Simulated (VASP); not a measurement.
# MgPt3 in VASP: work function with PBE

Aim: the work function of MgPt3 with PBE.

Program: VASP 6.6.1. These are calculated values, not measurements. Logs are shortened: lines on timing, memory, paths and dates and some standing lists are left out, and cuts for length are marked.

## (1) The cell of the first run

The cell holds a slab with vacuum, 12 atoms: a = 3.880 Å, b = 3.880 Å, c = 24.300 Å, α = 90.00°, β = 90.00°, γ = 90.00°.

## (2) Work function, PBE (the (0 0 1) slab of MgPt3, cut from the database cell, not relaxed)

The input, INCAR:

```
PREC     = Accurate       # precision mode
ENCUT    = 520            # plane-wave cutoff, eV
EDIFF    = 1E-7           # SCF threshold, eV
ISMEAR   = 0              # smearing method
SIGMA    = 0.05           # smearing width, eV
LREAL    = F              # projectors in reciprocal space
LASPH    = T              # aspherical terms in the spheres
NELM     = 60             # most SCF steps
ALGO     = Normal         # electronic algorithm
ISIF     = 2              # what is computed and relaxed
LWAVE    = F              # write WAVECAR
LCHARG   = T              # write CHGCAR
LDIPOL   = T            
IDIPOL   = 3            
DIPOL    = 0.5 0.5 0.500
GGA      = PE             # functional
LELF     = T              # ELF
LVHAR    = T            
LVACPOTAV= T
```

The input, KPOINTS:

```
regular mesh
0
Gamma
  7 7 1
```

The input, POSCAR:

```
MgPt3
1.0
    3.8800000000      0.0000000000      0.0000000000
    0.0000000000      3.8800000000      0.0000000000
    0.0000000000      0.0000000000     24.3000000000
Pt Mg
9 3
Direct
    0.0000000000      0.5000000000      0.3086419753
    0.5000000000      0.0000000000      0.3086419753
    0.5000000000      0.5000000000      0.3851851852
    0.0000000000      0.5000000000      0.4617283951
    0.5000000000      0.0000000000      0.4617283951
    0.5000000000      0.5000000000      0.5382716049
    0.0000000000      0.5000000000      0.6148148148
    0.5000000000      0.0000000000      0.6148148148
    0.5000000000      0.5000000000      0.6913580247
    0.0000000000      0.0000000000      0.3851851852
    0.0000000000      0.0000000000      0.5382716049
    0.0000000000      0.0000000000      0.6913580247
```

Potentials or basis: VASP PAW PBE potentials, release 64 (Pt, Mg).

Run with:

```sh
cat potpaw_PBE.64/Pt/POTCAR potpaw_PBE.64/Mg/POTCAR > POTCAR
mpirun -np 1 vasp_std > vasp.out
```

OUTCAR:

```text
PREC = Accurate
   ENCUT = 520
   EDIFF = 1E-7
   ISMEAR = 0
   LREAL = F
   LASPH = T
   NELM = 60
   ISIF = 2
   GGA = PE

 ion  position               nearest neighbor table
   1  0.000  0.500  0.309-   3 2.69  10 2.69  10 2.69   3 2.69   2 2.74   2 2.74   2 2.74   2 2.74

   2  0.500  0.000  0.309-   3 2.69  10 2.69   3 2.69  10 2.69   1 2.74   1 2.74   1 2.74   1 2.74

   3  0.500  0.500  0.385-   1 2.69   2 2.69   4 2.69   5 2.69   2 2.69   5 2.69   1 2.69   4 2.69
                            10 2.74  10 2.74  10 2.74  10 2.74
   4  0.000  0.500  0.462-   6 2.69  11 2.69  11 2.69   6 2.69  10 2.69  10 2.69   3 2.69   3 2.69
                             5 2.74   5 2.74   5 2.74   5 2.74
   5  0.500  0.000  0.462-   6 2.69  11 2.69   6 2.69  11 2.69   3 2.69  10 2.69  10 2.69   3 2.69
                             4 2.74   4 2.74   4 2.74   4 2.74
   6  0.500  0.500  0.538-   4 2.69   5 2.69   5 2.69   4 2.69   7 2.69   8 2.69   8 2.69   7 2.69
                            11 2.74  11 2.74  11 2.74  11 2.74
   7  0.000  0.500  0.615-   6 2.69   9 2.69  11 2.69  12 2.69  11 2.69  12 2.69   6 2.69   9 2.69
                             8 2.74   8 2.74   8 2.74   8 2.74
   8  0.500  0.000  0.615-   6 2.69   9 2.69  11 2.69  12 2.69   6 2.69   9 2.69  11 2.69  12 2.69
                             7 2.74   7 2.74   7 2.74   7 2.74
   9  0.500  0.500  0.691-   7 2.69   8 2.69   8 2.69   7 2.69  12 2.74  12 2.74  12 2.74  12 2.74

  10  0.000  0.000  0.385-   1 2.69   2 2.69   4 2.69   5 2.69   1 2.69   4 2.69   2 2.69   5 2.69
                             3 2.74   3 2.74   3 2.74   3 2.74
  11  0.000  0.000  0.538-   4 2.69   5 2.69   4 2.69   5 2.69   7 2.69   7 2.69   8 2.69   8 2.69
                             6 2.74   6 2.74   6 2.74   6 2.74
  12  0.000  0.000  0.691-   7 2.69   8 2.69   7 2.69   8 2.69   9 2.74   9 2.74   9 2.74   9 2.74

  LATTYP: Found a simple tetragonal cell.
 ALAT       =     3.8800000000
 C/A-ratio  =     6.2628865979

  Lattice vectors:

 A1 = (   3.8800000000,   0.0000000000,   0.0000000000)
 A2 = (   0.0000000000,   3.8800000000,   0.0000000000)
 A3 = (   0.0000000000,   0.0000000000,  24.3000000000)

Analysis of symmetry for initial positions (statically):
=====================================================================
 Subroutine PRICEL returns:
 Original cell was already a primitive cell.

 Routine SETGRP: Setting up the symmetry group for a
 simple tetragonal supercell.

 Subroutine GETGRP returns: Found  8 space group operations
 (whereof  8 operations were pure point group operations)
 out of a pool of 16 trial point group operations.

The static configuration has the point symmetry C_4v.

Analysis of symmetry for dynamics (positions and initial velocities):
=====================================================================
 Subroutine PRICEL returns:
 Original cell was already a primitive cell.

 Routine SETGRP: Setting up the symmetry group for a
 simple tetragonal supercell.

 Subroutine GETGRP returns: Found  8 space group operations
 (whereof  8 operations were pure point group operations)
 out of a pool of 16 trial point group operations.

The dynamic configuration has the point symmetry C_4v.

 Subroutine INISYM returns: Found  8 space group operations
 (whereof  8 operations are pure point group operations),
 and found     1 'primitive' translations

----------------------------------------------------------------------------------------

                                     Primitive cell

  volume of cell :     365.8219

  direct lattice vectors                    reciprocal lattice vectors
     3.880000000  0.000000000  0.000000000     0.257731959  0.000000000  0.000000000
     0.000000000  3.880000000  0.000000000     0.000000000  0.257731959  0.000000000
     0.000000000  0.000000000 24.300000000     0.000000000  0.000000000  0.041152263

  length of vectors
     3.880000000  3.880000000 24.300000000     0.257731959  0.257731959  0.041152263

  position of ions in fractional coordinates (direct lattice)
     0.000000000  0.500000000  0.308641975
     0.500000000  0.000000000  0.308641975
     0.500000000  0.500000000  0.385185185
     0.000000000  0.500000000  0.461728395
     0.500000000  0.000000000  0.461728395
     0.500000000  0.500000000  0.538271605
[... 39 lines left out ...]

  Shift w.r.t. Gamma in fractional coordinates (k-lattice)
     0.000000000  0.000000000  0.000000000

 Subroutine IBZKPT returns following result:
 ===========================================

 Found     10 irreducible k-points:

 Following reciprocal coordinates:
            Coordinates               Weight
  0.000000  0.000000  0.000000      1.000000
  0.142857  0.000000  0.000000      4.000000
  0.285714  0.000000  0.000000      4.000000
  0.428571  0.000000  0.000000      4.000000
  0.142857  0.142857  0.000000      4.000000
  0.285714  0.142857  0.000000      8.000000
  0.428571  0.142857  0.000000      8.000000
  0.285714  0.285714  0.000000      4.000000
  0.428571  0.285714  0.000000      8.000000
  0.428571  0.428571  0.000000      4.000000
   k-points           NKPTS =     10   k-points in BZ     NKDIM =     10   number of bands    NBANDS=     57
   number of dos      NEDOS =    301   number of ions     NIONS =     12
   total plane-waves  NPLWV = 172800
   dimension x,y,z NGX =    30 NGY =   30 NGZ =  192
   dimension x,y,z NGXF=    60 NGYF=   60 NGZF=  384
   ions per type =               9   3
   NGX,Y,Z   is equivalent  to a cutoff of  12.85, 12.85, 13.14 a.u.
   NGXF,Y,Z  is equivalent  to a cutoff of  25.71, 25.71, 26.27 a.u.
 SYSTEM =  unknown system
   PREC   = accura    normal or accurate (medium, high low for compatibility)
   ISTART =      0    job   : 0-new  1-cont  2-samecut
   ICHARG =      2    charge: 1-file 2-atom 10-const
   ISPIN  =      1    spin polarized calculation?
   LNONCOLLINEAR =      F non collinear calculations
   LSORBIT =      F    spin-orbit coupling
   LASPH  =      T    aspherical Exc in radial PAW
   ENCUT  =  520.0 eV  38.22 Ry    6.18 a.u.   7.21  7.21 45.18*2*pi/ulx,y,z
   NELM   =     60;   NELMIN=  2; NELMDL= -5     # of ELM steps
   EDIFF  = 0.1E-06   stopping-criterion for ELM
   LREAL  =      F    real-space projection
   EDIFFG = 0.1E-05   stopping-criterion for IOM
   NSW    =      0    number of steps for IOM
   IBRION =     -1    ionic relax: 0-MD 1-quasi-New 2-CG
   NFREE  =      0    steps in history (QN), initial steepest desc. (CG)
   ISIF   =      2    stress and relaxation
   ISYM   =      2    0-nonsym 1-usesym 2-fastsym
   POTIM  = 0.5000    time-step for ionic-motion
   TEBEG  =    0.0;   TEEND  =   0.0 temperature during run
   PSTRESS=    0.0 pullay stress
   NELECT =      96.0000    total number of electrons
   NUPDOWN=      -1.0000    fix difference up-down
   EMIN   =  10.00;   EMAX   =-10.00  energy-range for DOS
   EFERMI =   0.00;   METHOD = LEGACY
   ISMEAR =     0;   SIGMA  =   0.05  broadening in eV -4-tet -1-fermi 0-gaus
   EFERMI_NEDOS =   21; number of points for ismear=-14 and -15
   IALGO  =     38    algorithm
   IMIX   =      4    mixing-type and parameters
     AMIX     =   0.40;   BMIX     =  1.00
     AMIX_MAG =   1.60;   BMIX_MAG =  1.00
  volume/ion in A,a.u.               =      30.49       205.72
  Fermi-wavevector in a.u.,A,eV,Ry     =   1.048114  1.980649 14.946594  1.098544
  Thomas-Fermi vector in A             =   2.183023
   LORBIT       =      0    0 simple, 1 ext, 2 COOP (PROOUT), +10 PAW based schemes
   GGA     = PE    functional components
   LHFCALC =     F    Hartree Fock is set to
   AEXX    =    0.0000 exact exchange contribution
   IVDW    =     0    specifies the selected vdW correction
   LEPSILON=     F    determine dielectric tensor
   LRPA    =     F    only Hartree local field effects (RPA)
 non-spin polarized calculation
 Gauss-broadening in eV      SIGMA  =   0.05
  energy-cutoff  :      520.00
  volume of cell :      365.82
 maximum number of plane-waves:      9884
 NGX is ok and might be reduce to    30
   NGX = 15   NGY = 15   NGZ = 91

 dipolmoment           0.000000      0.000000      0.000487 electrons x Angstroem

 number of electron      95.9999987 magnetization

 dipolmoment           0.000000      0.000000     -0.052340 electrons x Angstroem

 Free energy of the ion-electron system (eV)
  ---------------------------------------------------
  ext. energy  EPLUGINS =         0.00000000
  ---------------------------------------------------
  free energy    TOTEN  =       -62.27547481 eV

  energy without entropy =      -62.26356748  energy(sigma->0) =      -62.26952114

 E-fermi :   2.1026     XC(G=0):  -6.8024

 val. band max:        2.0918380806   @ k =   0.1429   0.0000   0.0000
 cond. band min:       2.1575368021   @ k =   0.1429   0.0000   0.0000
 fundamental gap:      0.0656987215
 Fermi energy:         2.1025735774

 k-point     1 :       0.0000    0.0000    0.0000
  band No.  band energies     occupation
      1      -7.7312      2.00000
      2      -6.7229      2.00000
      3      -5.4072      2.00000
      4      -5.0665      2.00000
      5      -4.3593      2.00000
      6      -3.9964      2.00000
[... 589 lines left out ...]
     56       4.2541      0.00000
     57       4.5564      0.00000

------------------------ aborting loop because EDIFF is reached ----------------------------------------

  FORCE on cell =-STRESS in cart. coord.  units (eV):
  Direction    XX          YY          ZZ          XY          YZ          ZX
  --------------------------------------------------------------------------------------
  -------------------------------------------------------------------------------------
  Total       15.1185065     15.1185065     22.2589476      0.0000000     -0.0000000      0.0000000
  in kB       66.2139883     66.2139883     97.4867257      0.0000000     -0.0000000      0.0000000
  external PRESSURE =      76.6382341 kB  Pullay stress =       0.0000000 kB

 VOLUME and BASIS-vectors are now :
 -----------------------------------------------------------------------------
  energy-cutoff  :      520.00
  volume of cell :      365.82
      direct lattice vectors                 reciprocal lattice vectors
     3.880000000  0.000000000  0.000000000     0.257731959  0.000000000  0.000000000
     0.000000000  3.880000000  0.000000000     0.000000000  0.257731959  0.000000000
     0.000000000  0.000000000 24.300000000     0.000000000  0.000000000  0.041152263

 POSITION                                       TOTAL-FORCE (eV/Angst)
 -----------------------------------------------------------------------------------
      0.00000      1.94000      7.50000         0.000000      0.000000     -0.841445
      1.94000      0.00000      7.50000         0.000000     -0.000000     -0.841445
      1.94000      1.94000      9.36000        -0.000000     -0.000000     -0.587934
      0.00000      1.94000     11.22000         0.000000     -0.000000      0.018856
      1.94000      0.00000     11.22000         0.000000     -0.000000      0.018856
      1.94000      1.94000     13.08000         0.000000      0.000000     -0.162834
      0.00000      1.94000     14.94000         0.000000      0.000000      0.175451
      1.94000      0.00000     14.94000         0.000000     -0.000000      0.175451
      1.94000      1.94000     16.80000        -0.000000     -0.000000      1.147772
      0.00000      0.00000      9.36000         0.000000     -0.000000     -0.397902
      0.00000      0.00000     13.08000         0.000000     -0.000000      0.097751
      0.00000      0.00000     16.80000         0.000000     -0.000000      1.197424
 -----------------------------------------------------------------------------------
    total drift:                                0.000000     -0.000000      0.000028

  FREE ENERGIE OF THE ION-ELECTRON SYSTEM (eV)
  ---------------------------------------------------
  free  energy   TOTEN  =       -62.2754748060 eV

  energy  without entropy=      -62.2635674752  energy(sigma->0) =      -62.26952114

 vacuum level on the upper side and lower side of the slab         6.815         7.444
```

Run time: 8.3 min. Hardware: 1 thread of Intel Xeon 6975P-C (Granite Rapids), shared host; peak memory 0.49 GiB.

Results:

```yaml
Free_energy: -62.2755 eV
Largest_force: 1.197 eV/Å
Band_gap_on_the_k_mesh: none (metal or under the smearing width)
Work_function_of_the_upper_face: 4.71 eV
Work_function_of_the_lower_face: 5.34 eV
```

Forces on the atoms (eV/Å):
```
Pt   0.000  0.000 -0.841
Pt   0.000  0.000 -0.841
Pt   0.000  0.000 -0.588
Pt   0.000  0.000  0.019
Pt   0.000  0.000  0.019
Pt   0.000  0.000 -0.163
Pt   0.000  0.000  0.175
Pt   0.000  0.000  0.175
Pt   0.000  0.000  1.148
Mg   0.000  0.000 -0.398
Mg   0.000  0.000  0.098
Mg   0.000  0.000  1.197
```

Levels at points of the mesh, in eV from the Fermi level:
```tsv
k point	band 45	band 46	band 47	band 48	band 49	band 50
(0.00, 0.00, 0.00)	0.22	0.39	0.39	0.52	0.67	0.82
```

The run has no spin-orbit coupling, so splittings on Pt are missing.
